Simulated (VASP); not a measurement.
# LuSi2Rh2 (I4/mmm) in VASP: single point with r2SCAN

Aim: the single point of LuSi2Rh2 with r2SCAN.

Everything below comes from runs of VASP 6.6.1. Logs are shortened: lines on timing, memory, paths and dates and some standing lists are left out, and cuts for length are marked.

## 1. The cell of the first run

The structure is tetragonal, space group I4/mmm (No. 139). The conventional cell has a = 3.971 Å, b = 3.971 Å, c = 9.747 Å, α = 90.00°, β = 90.00°, γ = 90.00°. Si (site symmetry 4mm) has 4 Rh at 2.27 Å and 1 Si at 2.69 Å and 4 Lu at 3.11 Å within 3.2 Å. Within 4.1 Å of Lu (site symmetry 4/mmm) lie 10 Si at 3.11 to 3.53 Å and 8 Rh at 3.14 Å and 4 Lu at 3.97 Å. Rh (site symmetry -4m2) has 4 Si at 2.27 Å and 4 Rh at 2.81 Å within 3.0 Å.

## 2. Single point, r2SCAN, collinear spin, zero start

File POSCAR:

```
LuSi2Rh2
1.0
   -1.9855142800      1.9855142800      4.8733097000
    1.9855142800     -1.9855142800      4.8733097000
    1.9855142800      1.9855142800     -4.8733097000
Si Lu Rh
2 1 2
Direct
    0.3620000000      0.3620000000      0.0000000000
    0.6380000000      0.6380000000      0.0000000000
    0.0000000000      0.0000000000      0.0000000000
    0.7500000000      0.2500000000      0.5000000000
    0.2500000000      0.7500000000      0.5000000000
```

File INCAR.step1:

```
PREC = Accurate
ENCUT = 520
ISMEAR = 1
SIGMA = 0.0953
LREAL = F
LASPH = T
NELM = 150
ISPIN = 2
MAGMOM = 0 0 0 0 0
LMAXMIX = 4
NBANDS = 44
GGA = PE
ALGO = Normal
EDIFF = 1E-4
LWAVE = T
LCHARG = F
```

File INCAR.step2:

```
PREC = Accurate
ENCUT = 520
EDIFF = 1E-7
ISMEAR = 1
SIGMA = 0.0953
LREAL = F
LASPH = T
NELM = 150
ALGO = Normal
ISIF = 2
LWAVE = F
LCHARG = F
ISPIN = 2
MAGMOM = 0 0 0 0 0
LORBIT = 11
LMAXMIX = 4
METAGGA = R2SCAN
LMIXTAU = T
NBANDS = 44
ISTART = 1
```

File KPOINTS:

```
regular mesh
0
Gamma
  6 6 6
```

Potentials or basis: VASP PAW PBE potentials, release 64 (Si, Lu, Rh_pv).

The run is started by

```sh
$ cat potpaw_PBE.64/Si/POTCAR potpaw_PBE.64/Lu/POTCAR potpaw_PBE.64/Rh_pv/POTCAR > POTCAR
$ cp INCAR.step1 INCAR
$ mpirun -np 1 vasp_std > vasp.out
$ cp INCAR.step2 INCAR
$ mpirun -np 1 vasp_std > vasp.out
```

OUTCAR:

```text
PREC = Accurate
   ENCUT = 520
   EDIFF = 1E-7
   ISMEAR = 1
   LREAL = F
   LASPH = T
   NELM = 150
   ISIF = 2
   ISPIN = 2
   LORBIT = 11
   METAGGA = R2SCAN
   ISTART = 1

 ion  position               nearest neighbor table
   1  0.362  0.362  0.000-   4 2.27   5 2.27   5 2.27   4 2.27   2 2.69   3 3.11   3 3.11   3 3.11
                             3 3.11
   2  0.638  0.638  0.000-   5 2.27   4 2.27   4 2.27   5 2.27   1 2.69   3 3.11   3 3.11   3 3.11
                             3 3.11
   3  0.000  0.000  0.000-   2 3.11   2 3.11   2 3.11   1 3.11   2 3.11   1 3.11   1 3.11   1 3.11
                             5 3.14   4 3.14   5 3.14   4 3.14   4 3.14   4 3.14   5 3.14   5 3.14
   4  0.750  0.250  0.500-   1 2.27   2 2.27   1 2.27   2 2.27   5 2.81   5 2.81   5 2.81   5 2.81
                             3 3.14   3 3.14   3 3.14   3 3.14
   5  0.250  0.750  0.500-   1 2.27   2 2.27   1 2.27   2 2.27   4 2.81   4 2.81   4 2.81   4 2.81
                             3 3.14   3 3.14   3 3.14   3 3.14

  LATTYP: Found a body centered tetragonal cell.
 ALAT       =     3.9710285600
 C/A-ratio  =     2.4544319570

  Lattice vectors:

 A1 = (  -1.9855142800,   1.9855142800,   4.8733097000)
 A2 = (   1.9855142800,  -1.9855142800,   4.8733097000)
 A3 = (   1.9855142800,   1.9855142800,  -4.8733097000)

Analysis of symmetry for initial positions (statically):
=====================================================================
 Subroutine PRICEL returns:
 Original cell was already a primitive cell.

 Routine SETGRP: Setting up the symmetry group for a
 body centered tetragonal supercell.

 Subroutine GETGRP returns: Found 16 space group operations
 (whereof 16 operations were pure point group operations)
 out of a pool of 16 trial point group operations.

The static configuration has the point symmetry D_4h.

Analysis of symmetry for dynamics (positions and initial velocities):
=====================================================================
 Subroutine PRICEL returns:
 Original cell was already a primitive cell.

 Routine SETGRP: Setting up the symmetry group for a
 body centered tetragonal supercell.

 Subroutine GETGRP returns: Found 16 space group operations
 (whereof 16 operations were pure point group operations)
 out of a pool of 16 trial point group operations.

The dynamic configuration has the point symmetry D_4h.

Analysis of structural, dynamic, and magnetic symmetry:
[... 150 lines left out ...]
  energy-cutoff  :      520.00
  volume of cell :       76.85
 maximum number of plane-waves:      2115
 NGX is ok and might be reduce to    42
   NGX = 21   NGY = 21   NGZ = 21

 number of electron      63.0000007 magnetization       0.0000000

 number of electron      63.0000007 magnetization      -0.0000000

 Free energy of the ion-electron system (eV)
  ---------------------------------------------------
  ext. energy  EPLUGINS =         0.00000000
  ---------------------------------------------------
  free energy    TOTEN  =      -108.90457030 eV

  energy without entropy =     -108.90451436  energy(sigma->0) =     -108.90455165

 E-fermi :   9.3384     XC(G=0): -13.3943

 val. band max:        9.3153874968   @ k =   0.3333   0.1667  -0.0000
 cond. band min:       9.3811775546   @ k =   0.5000   0.5000   0.1667
 fundamental gap:      0.0657900578
 Fermi energy:         9.3384201152

 spin component 1

 k-point     1 :       0.0000    0.0000    0.0000
  band No.  band energies     occupation
      1     -48.8723      1.00000
      2     -39.7649      1.00000
      3     -39.7649      1.00000
      4     -39.4957      1.00000
      5     -39.4957      1.00000
      6     -39.3630      1.00000
[... 1093 lines left out ...]
     42      16.5565      0.00000
     43      16.9081      0.00000

 [... further k-points ...]

 spin component 2

 k-point     1 :       0.0000    0.0000    0.0000
  band No.  band energies     occupation
      1     -48.8723      1.00000
      2     -39.7649      1.00000
      3     -39.7649      1.00000
      4     -39.4957      1.00000
      5     -39.4957      1.00000
      6     -39.3630      1.00000
[... 1093 lines left out ...]
     42      16.5565      0.00000
     43      16.9081      0.00000

 [... further k-points ...]

 [bands above 43 left out]

------------------------ aborting loop because EDIFF is reached ----------------------------------------

  FORCE on cell =-STRESS in cart. coord.  units (eV):
  Direction    XX          YY          ZZ          XY          YZ          ZX
  --------------------------------------------------------------------------------------
  -------------------------------------------------------------------------------------
  Total        7.5689131      7.5689131      6.0825205      0.0000000      0.0000000      0.0000000
  in kB      157.8025686    157.8025686    126.8131031      0.0000000      0.0000000      0.0000000
  external PRESSURE =     147.4727468 kB  Pullay stress =       0.0000000 kB

 VOLUME and BASIS-vectors are now :
 -----------------------------------------------------------------------------
  energy-cutoff  :      520.00
  volume of cell :       76.85
      direct lattice vectors                 reciprocal lattice vectors
    -1.985514280  1.985514280  4.873309700     0.000000000  0.251823925  0.102599677
     1.985514280 -1.985514280  4.873309700     0.251823925  0.000000000  0.102599677
     1.985514280  1.985514280 -4.873309700     0.251823925  0.251823925  0.000000000

 POSITION                                       TOTAL-FORCE (eV/Angst)
 -----------------------------------------------------------------------------------
      0.00000      0.00000      3.52828         0.000000      0.000000      3.901121
      0.00000      0.00000      6.21834         0.000000      0.000000     -3.901121
      0.00000      0.00000      0.00000        -0.000000     -0.000000     -0.000000
      0.00000      1.98551      2.43665        -0.000000     -0.000000     -0.000000
      1.98551      0.00000      2.43665        -0.000000     -0.000000     -0.000000
 -----------------------------------------------------------------------------------
    total drift:                               -0.000000     -0.000000      0.000000

  FREE ENERGIE OF THE ION-ELECTRON SYSTEM (eV)
  ---------------------------------------------------
  free  energy   TOTEN  =      -108.9045703033 eV

  energy  without entropy=     -108.9045143561  energy(sigma->0) =     -108.90455165

 total charge

# of ion       s       p       d       f       tot
--------------------------------------------------
    1        0.760   0.955   0.000   0.000   1.715
    2        0.760   0.955   0.000   0.000   1.715
    3        2.186   6.073   0.789  13.998  23.046
    4        0.453   6.431   7.391   0.000  14.275
    5        0.453   6.431   7.391   0.000  14.275
--------------------------------------------------
tot          4.612  20.847  15.570  13.998  55.027

 magnetization (x)

# of ion       s       p       d       f       tot
--------------------------------------------------
    1       -0.000  -0.000   0.000   0.000  -0.000
    2       -0.000  -0.000   0.000   0.000  -0.000
    3        0.000  -0.000   0.000   0.000   0.000
    4        0.000  -0.000   0.000   0.000   0.000
    5        0.000  -0.000   0.000   0.000   0.000
--------------------------------------------------
tot          0.000  -0.000   0.000   0.000   0.000
```

OUTCAR.step1:

```text
PREC = Accurate
   ENCUT = 520
   ISMEAR = 1
   LREAL = F
[... 2472 lines left out ...]
      0.00000      0.00000      6.21834        -0.000000     -0.000000     -4.044761
      0.00000      0.00000      0.00000         0.000000      0.000000      0.000000
      0.00000      1.98551      2.43665         0.000000      0.000000      0.000000
      1.98551      0.00000      2.43665         0.000000      0.000000     -0.000000
 -----------------------------------------------------------------------------------
    total drift:                               -0.000000     -0.000000      0.000000

  FREE ENERGIE OF THE ION-ELECTRON SYSTEM (eV)
  ---------------------------------------------------
  free  energy   TOTEN  =       -34.4037770658 eV

  energy  without entropy=      -34.4045526329  energy(sigma->0) =      -34.40403559
```

OSZICAR.step1:

```text
N       E                     dE             d eps       ncg     rms          rms(c)
DAV:   1     0.556150169053E+03    0.55615E+03   -0.30122E+04  8272   0.401E+03
DAV:   2     0.175759219967E+02   -0.53857E+03   -0.50418E+03  6500   0.752E+02
DAV:   3    -0.333085389725E+02   -0.50884E+02   -0.48220E+02  5652   0.137E+02
DAV:   4    -0.359805140498E+02   -0.26720E+01   -0.26312E+01  7508   0.300E+01
DAV:   5    -0.361008402005E+02   -0.12033E+00   -0.12011E+00  7276   0.498E+00    0.215E+01
DAV:   6    -0.349110307857E+02    0.11898E+01   -0.64585E+00  6804   0.220E+01    0.746E+00
DAV:   7    -0.345634585766E+02    0.34757E+00   -0.19196E+00  7944   0.270E+01    0.580E+00
DAV:   8    -0.344156554059E+02    0.14780E+00   -0.39751E-01  7468   0.736E+00    0.156E+00
DAV:   9    -0.344045948413E+02    0.11061E-01   -0.49074E-02  8308   0.276E+00    0.413E-01
DAV:  10    -0.344040466311E+02    0.54821E-03   -0.11726E-02  7624   0.880E-01    0.213E-01
DAV:  11    -0.344037777764E+02    0.26885E-03   -0.10466E-03  6384   0.229E-01    0.995E-02
DAV:  12    -0.344037770658E+02    0.71064E-06   -0.50962E-05  3360   0.104E-01
   1 F= -.34403777E+02 E0= -.34404036E+02  d E =0.775567E-03  mag=     0.0000
```

Run time: 24 min. Hardware: 1 thread of Intel Xeon Platinum 8259CL at 2.50GHz (Skylake/Cascade Lake), shared host; peak memory 0.46 GiB.

Results:

```yaml
Free_energy: -108.9046 eV
Pressure: 14.7 GPa
Largest_force: 3.901 eV/Å
Net_moment: 0.00 μB per cell
Valence_electrons_inside_the_program's_atomic_spheres: Si 1.72; Lu 23.05; Rh 14.28
```

Forces in eV/Å, atoms in the order of the input:
```
Si   0.000  0.000  3.901
Si   0.000  0.000 -3.901
Lu   0.000  0.000  0.000
Rh   0.000  0.000  0.000
Rh   0.000  0.000  0.000
```

Caveat: the cell stands under pressure; no moment was typed at the start, so none could form; the PAW data sets were made with another functional, which shifts forces and pressure a little; spin-orbit coupling is left out, which moves the levels of the heavy elements.
